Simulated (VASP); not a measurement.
# LiVCuO4 (Imma) in VASP: single point with PBE+U

Aim: the single point of LiVCuO4 with PBE+U.

Program: VASP 6.6.1. These are calculated values, not measurements. Logs are shortened: lines on timing, memory, paths and dates and some standing lists are left out, and cuts for length are marked.

### 1 The cell of the first run

The structure is orthorhombic, space group Imma (No. 74). The conventional cell has a = 5.692 Å, b = 5.808 Å, c = 9.038 Å, α = 90.00°, β = 90.00°, γ = 90.00°. Within 2.9 Å of Li (site symmetry 2/m) lie 6 O at 2.11 to 2.28 Å and 2 Li at 2.85 Å. V (site symmetry mm2) has 4 O at 1.68 to 1.81 Å within 2.2 Å. Cu (site symmetry 2/m) has 6 O at 1.99 to 2.50 Å within 2.6 Å. Within 2.2 Å of O (site symmetry m) lie 1 V at 1.68 Å and 2 Li at 2.11 Å. O (site symmetry m) has 1 V at 1.81 Å and 2 Cu at 1.99 Å and 1 Li at 2.28 Å within 2.4 Å.

### 2 Single point, PBE+U, collinear spin

INCAR

```
SYSTEM = LiVCuO4
PREC     = Accurate       ! precision mode
ENCUT    = 520            ! plane-wave cutoff, eV
EDIFF    = 1E-7           ! SCF threshold, eV
ISMEAR   = 0              ! smearing method
SIGMA    = 0.05           ! smearing width, eV
LREAL    = .FALSE.        ! projectors in reciprocal space
LASPH    = .TRUE.         ! aspherical terms in the spheres
NELM     = 150            ! most SCF steps
ALGO     = Normal         ! electronic algorithm
ISIF     = 2              ! what is computed and relaxed
LWAVE    = .FALSE.        ! write WAVECAR
LCHARG   = .TRUE.         ! write CHGCAR
ISPIN    = 2              ! spin polarisation
MAGMOM   = 0 0 0.05 0.05 0.71 0.71 0 0 0 0 0 0 0 0 ! initial moments
LORBIT   = 11             ! projections on sites
LMAXMIX  = 4              ! l up to which the mixer works
LDAU     = .TRUE.         ! DFT+U
LDAUTYPE = 2            
LDAUL    = -1 2 2 -1      ! shell
LDAUU    = 0 3.25 4 0     ! U, eV
LDAUJ    = 0 0 0 0      
LDAUPRINT= 1            
GGA      = PE             ! functional
LELF     = .TRUE.         ! ELF
LVHAR    = .TRUE.       
NBANDS   = 68             ! bands
```

KPOINTS

```
Automatic mesh
0
G
  4 4 4
  0 0 0
```

POSCAR

```
LiVCuO4
1.0
   -2.8461411331      2.9041471611      4.5189421935
    2.8461411331     -2.9041471611      4.5189421935
    2.8461411331      2.9041471611     -4.5189421935
Li V Cu O
2 2 2 8
Direct
    0.0000000000      0.0000000000      0.5000000000
    0.0000000000      0.5000000000      0.0000000000
    0.6337834899      0.3837834899      0.2500000000
    0.3662165101      0.6162165101      0.7500000000
    0.0000000000      0.0000000000      0.0000000000
    0.5000000000      0.0000000000      0.5000000000
    0.2908025843      0.2768351977      0.0139673866
    0.7628678110      0.2768351977      0.4860326134
    0.7091974157      0.7231648023      0.9860326134
    0.2371321889      0.7231648023      0.5139673866
    0.2519145252      0.2397967155      0.4878821903
    0.2519145252      0.7640323349      0.0121178097
    0.7480854748      0.2359676651      0.9878821903
    0.7480854748      0.7602032845      0.5121178097
```

Potentials or basis: VASP PAW PBE potentials, release 64 (Li_sv, V_sv, Cu, O).

Command:

```
> cat potpaw_PBE.64/Li_sv/POTCAR potpaw_PBE.64/V_sv/POTCAR potpaw_PBE.64/Cu/POTCAR potpaw_PBE.64/O/POTCAR > POTCAR
> mpirun -np 1 vasp_std > vasp.out
```

OUTCAR:

```text
SYSTEM = LiVCuO4
   PREC = Accurate
   ENCUT = 520
   EDIFF = 1E-7
   ISMEAR = 0
   LREAL = .FALSE.
   LASPH = .TRUE.
   NELM = 150
   ISIF = 2
   ISPIN = 2
   LORBIT = 11
   GGA = PE

 ion  position               nearest neighbor table
   1  0.000  0.000  0.500-   7 2.11  10 2.11   9 2.11   8 2.11  14 2.28  11 2.28
   2  0.000  0.500  0.000-   8 2.11   7 2.11   9 2.11  10 2.11  13 2.28  12 2.28
   3  0.634  0.384  0.250-   7 1.68   8 1.68  14 1.81  13 1.81
   4  0.366  0.616  0.750-   9 1.68  10 1.68  11 1.81  12 1.81
   5  0.000  0.000  0.000-  11 1.99  12 1.99  13 1.99  14 1.99
   6  0.500  0.000  0.500-  11 1.99  12 1.99  13 1.99  14 1.99
   7  0.291  0.277  0.014-   3 1.68   2 2.11   1 2.11
   8  0.763  0.277  0.486-   3 1.68   2 2.11   1 2.11
   9  0.709  0.723  0.986-   4 1.68   2 2.11   1 2.11
  10  0.237  0.723  0.514-   4 1.68   1 2.11   2 2.11
  11  0.252  0.240  0.488-   4 1.81   5 1.99   6 1.99   1 2.28
  12  0.252  0.764  0.012-   4 1.81   5 1.99   6 1.99   2 2.28
  13  0.748  0.236  0.988-   3 1.81   5 1.99   6 1.99   2 2.28
  14  0.748  0.760  0.512-   3 1.81   5 1.99   6 1.99   1 2.28

  LATTYP: Found a body centered orthorhombic cell.
 ALAT       =     5.6922822662
 B/A-ratio  =     1.0203805874
 C/A-ratio  =     1.5877435384

  Lattice vectors:

 A1 = (  -2.8461411331,   2.9041471611,   4.5189421935)
 A2 = (   2.8461411331,  -2.9041471611,   4.5189421935)
 A3 = (   2.8461411331,   2.9041471611,  -4.5189421935)

Analysis of symmetry for initial positions (statically):
=====================================================================
 Subroutine PRICEL returns:
 Original cell was already a primitive cell.

 Routine SETGRP: Setting up the symmetry group for a
 body centered orthorhombic supercell.

 Subroutine GETGRP returns: Found  8 space group operations
 (whereof  4 operations were pure point group operations)
 out of a pool of  8 trial point group operations.

The static configuration has the point symmetry C_2h.
 The point group associated with its full space group is D_2h.

Analysis of symmetry for dynamics (positions and initial velocities):
=====================================================================
 Subroutine PRICEL returns:
 Original cell was already a primitive cell.

 Routine SETGRP: Setting up the symmetry group for a
 body centered orthorhombic supercell.

 Subroutine GETGRP returns: Found  8 space group operations
[... 1515 lines left out ...]
     62       7.8255      0.00000
     63       9.9298      0.00000
 Fermi energy:         3.2566915279

 spin component 2

 k-point     1 :       0.0000    0.0000    0.0000
  band No.  band energies     occupation
      1     -61.9049      1.00000
      2     -61.9033      1.00000
      3     -40.4783      1.00000
      4     -40.4627      1.00000
      5     -35.8600      1.00000
      6     -35.8509      1.00000
[... 1177 lines left out ...]
     62       7.8637      0.00000
     63      10.0266      0.00000
 [bands above 63 left out]

------------------------ aborting loop because EDIFF is reached ----------------------------------------

  FORCE on cell =-STRESS in cart. coord.  units (eV):
  Direction    XX          YY          ZZ          XY          YZ          ZX
  --------------------------------------------------------------------------------------
  -------------------------------------------------------------------------------------
  Total        0.6725787      1.5595150      1.5360302      0.0000000      0.0000000      0.0000000
  in kB        7.2124339     16.7235433     16.4717028      0.0000000      0.0000000      0.0000000
  external PRESSURE =      13.4692267 kB  Pullay stress =       0.0000000 kB

 VOLUME and BASIS-vectors are now :
 -----------------------------------------------------------------------------
  energy-cutoff  :      520.00
  volume of cell :      149.41
      direct lattice vectors                 reciprocal lattice vectors
    -2.846141133  2.904147161  4.518942194     0.000000000  0.172167584  0.110645363
     2.846141133 -2.904147161  4.518942194     0.175676460  0.000000000  0.110645363
     2.846141133  2.904147161 -4.518942194     0.175676460  0.172167584  0.000000000

 POSITION                                       TOTAL-FORCE (eV/Angst)
 -----------------------------------------------------------------------------------
      1.42307      1.45207     -2.25947         0.000000      0.000000     -0.000000
      1.42307     -1.45207      2.25947         0.000000      0.000000     -0.000000
     -0.00000      1.45207      3.46859         0.000000      0.000000      0.376063
      2.84614      1.45207      1.05035        -0.000000     -0.000000     -0.376063
      0.00000      0.00000      0.00000         0.000000      0.000000     -0.000000
      0.00000      2.90415      0.00000         0.000000      0.000000     -0.000000
     -0.00000      0.08113      2.50200         0.000000     -0.481257     -0.408323
      0.00000      2.82302      2.50200         0.000000      0.481257     -0.408323
      2.84614      2.82302      2.01694        -0.000000      0.481257      0.408323
      2.84614      0.08113      2.01694         0.000000     -0.481257      0.408323
      1.35409      1.45207      0.01730        -0.427662      0.000000     -0.158041
      1.49205     -1.45207      4.53625         0.427662      0.000000     -0.158041
      1.35409      4.35622     -0.01730        -0.427662     -0.000000      0.158041
      1.49205      1.45207      4.50164         0.427662     -0.000000      0.158041
 -----------------------------------------------------------------------------------
    total drift:                               -0.000000      0.000000      0.000001

  FREE ENERGIE OF THE ION-ELECTRON SYSTEM (eV)
  ---------------------------------------------------
  free  energy   TOTEN  =       -85.5505635427 eV

  energy  without entropy=      -85.5505635427  energy(sigma->0) =      -85.55056354

 total charge

# of ion       s       p       d       tot
------------------------------------------
    1        2.011   0.040   0.000   2.051
    2        2.011   0.040   0.000   2.051
    3        2.397   6.420   3.138  11.955
    4        2.397   6.420   3.138  11.955
    5        0.334   0.353   9.116   9.803
    6        0.334   0.353   9.116   9.803
    7        1.584   3.434   0.000   5.018
    8        1.584   3.434   0.000   5.018
    9        1.584   3.434   0.000   5.018
   10        1.584   3.434   0.000   5.018
   11        1.563   3.459   0.000   5.023
   12        1.563   3.459   0.000   5.023
   13        1.563   3.459   0.000   5.023
   14        1.563   3.459   0.000   5.023
--------------------------------------------------
tot         22.073  41.200  24.508  87.781

 magnetization (x)

# of ion       s       p       d       tot
------------------------------------------
    1        0.000   0.000   0.000   0.000
    2        0.000   0.000   0.000   0.000
    3        0.002   0.004   0.024   0.030
    4        0.002   0.004   0.024   0.030
    5       -0.003  -0.001   0.677   0.672
    6       -0.003  -0.001   0.677   0.672
    7        0.000   0.014   0.000   0.015
    8        0.000   0.014   0.000   0.015
    9        0.000   0.014   0.000   0.015
   10        0.000   0.014   0.000   0.015
   11        0.008   0.106   0.000   0.114
   12        0.008   0.106   0.000   0.114
   13        0.008   0.106   0.000   0.114
   14        0.008   0.106   0.000   0.114
--------------------------------------------------
tot          0.028   0.489   1.402   1.919
```

OSZICAR:

```text
N       E                     dE             d eps       ncg     rms          rms(c)
DAV:   1     0.152598327674E+04    0.15260E+04   -0.49792E+04  5052   0.187E+03
DAV:   2     0.154078733550E+03   -0.13719E+04   -0.12658E+04  5196   0.553E+02
[... 12 lines left out ...]
DAV:  15    -0.855505474774E+02   -0.40755E-04   -0.29031E-04  8096   0.322E-01    0.417E-02
DAV:  16    -0.855505683951E+02   -0.20918E-04   -0.15035E-04  6876   0.716E-02    0.264E-02
DAV:  17    -0.855505635774E+02    0.48177E-05   -0.32219E-05  7816   0.773E-02    0.207E-02
DAV:  18    -0.855505639064E+02   -0.32902E-06   -0.81194E-06  6440   0.230E-02    0.680E-03
DAV:  19    -0.855505635637E+02    0.34274E-06   -0.10587E-06  6640   0.893E-03    0.173E-03
DAV:  20    -0.855505635427E+02    0.20991E-07   -0.85553E-08  3300   0.433E-03
   1 F= -.85550564E+02 E0= -.85550564E+02  d E =-.214444E-22  mag=     2.0000
```

Wall time 5.4 min (1 thread of Intel Xeon 6975P-C (Granite Rapids), shared host); peak memory 0.56 GiB.

Results:

- Free energy: -85.5506 eV
- Largest force: 0.631 eV/Å
- Band gap on the k mesh: 1.39 eV (least direct gap 1.55 eV)
- Net moment: 2.00 μB per cell
- Site moments: Li +0.00; V +0.03; Cu +0.67; O +0.01, +0.11 (each value once) μB
- Valence electrons inside the program's atomic spheres: Li 2.05; V 11.96; Cu 9.80; O 5.02

Forces on the atoms (eV/Å):
```
Li   0.000  0.000  0.000
Li   0.000  0.000  0.000
V    0.000  0.000  0.376
V    0.000  0.000 -0.376
Cu   0.000  0.000  0.000
Cu   0.000  0.000  0.000
O    0.000 -0.481 -0.408
O    0.000  0.481 -0.408
O    0.000  0.481  0.408
O    0.000 -0.481  0.408
O   -0.428  0.000 -0.158
O    0.428  0.000 -0.158
O   -0.428  0.000  0.158
O    0.428  0.000  0.158
```

Levels at points of the mesh, in eV from the valence-band top:
Spin up:
```
           k point  band 50  band 51  band 52  band 53  band 54  band 55
(0.00, 0.00, 0.00)    -0.40    -0.29     0.00     2.84     2.94     3.21
(0.50, 0.00, 0.00)    -0.73    -0.61    -0.59     3.05     3.13     3.16
(0.00, 0.50, 0.00)    -0.63    -0.51    -0.08     3.00     3.12     3.22
(0.50, 0.50, 0.00)    -1.18    -0.55    -0.55     3.03     3.03     3.33
(0.50, 0.50, 0.50)    -1.05    -0.30    -0.26     2.97     3.01     3.37
```
Spin down:
| k point | band 46 | band 47 | band 48 | band 49 | band 50 | band 51 | band 52 | band 53 | band 54 | band 55 |
| --- | --- | --- | --- | --- | --- | --- | --- | --- | --- | --- |
| (0.00, 0.00, 0.00) | -1.38 | -1.06 | -1.03 | -0.85 | -0.10 | 1.55 | 1.79 | 2.85 | 3.00 | 3.26 |
| (0.50, 0.00, 0.00) | -1.16 | -1.07 | -0.82 | -0.61 | -0.55 | 1.43 | 1.45 | 3.08 | 3.19 | 3.30 |
| (0.00, 0.50, 0.00) | -1.37 | -1.34 | -1.00 | -0.79 | -0.44 | 1.75 | 2.00 | 3.07 | 3.21 | 3.26 |
| (0.50, 0.50, 0.00) | -1.45 | -1.07 | -1.07 | -0.68 | -0.68 | 1.43 | 1.43 | 3.10 | 3.10 | 3.41 |
| (0.50, 0.50, 0.50) | -1.27 | -1.27 | -1.12 | -0.88 | -0.85 | 1.60 | 1.60 | 3.01 | 3.03 | 3.49 |

Eigenvalues of the final occupation matrices:
```
    site  spin  trace               eigenvalues
site 3 d     1   1.60  0.24 0.24 0.33 0.38 0.42
site 3 d     2   1.58  0.23 0.24 0.31 0.38 0.42
site 4 d     1   1.60  0.24 0.24 0.33 0.38 0.42
site 4 d     2   1.58  0.23 0.24 0.31 0.38 0.42
site 5 d     1   4.91  0.97 0.97 0.98 0.98 1.01
site 5 d     2   4.23  0.35 0.97 0.97 0.97 0.98
site 6 d     1   4.91  0.97 0.97 0.98 0.98 1.01
site 6 d     2   4.23  0.35 0.97 0.97 0.97 0.98
```

Caveat: the cutoff is under 1.25 times the usual one of these potentials, so pressure, stress and relaxed cells hold a basis-set (Pulay) error. A k mesh can miss the band edges.
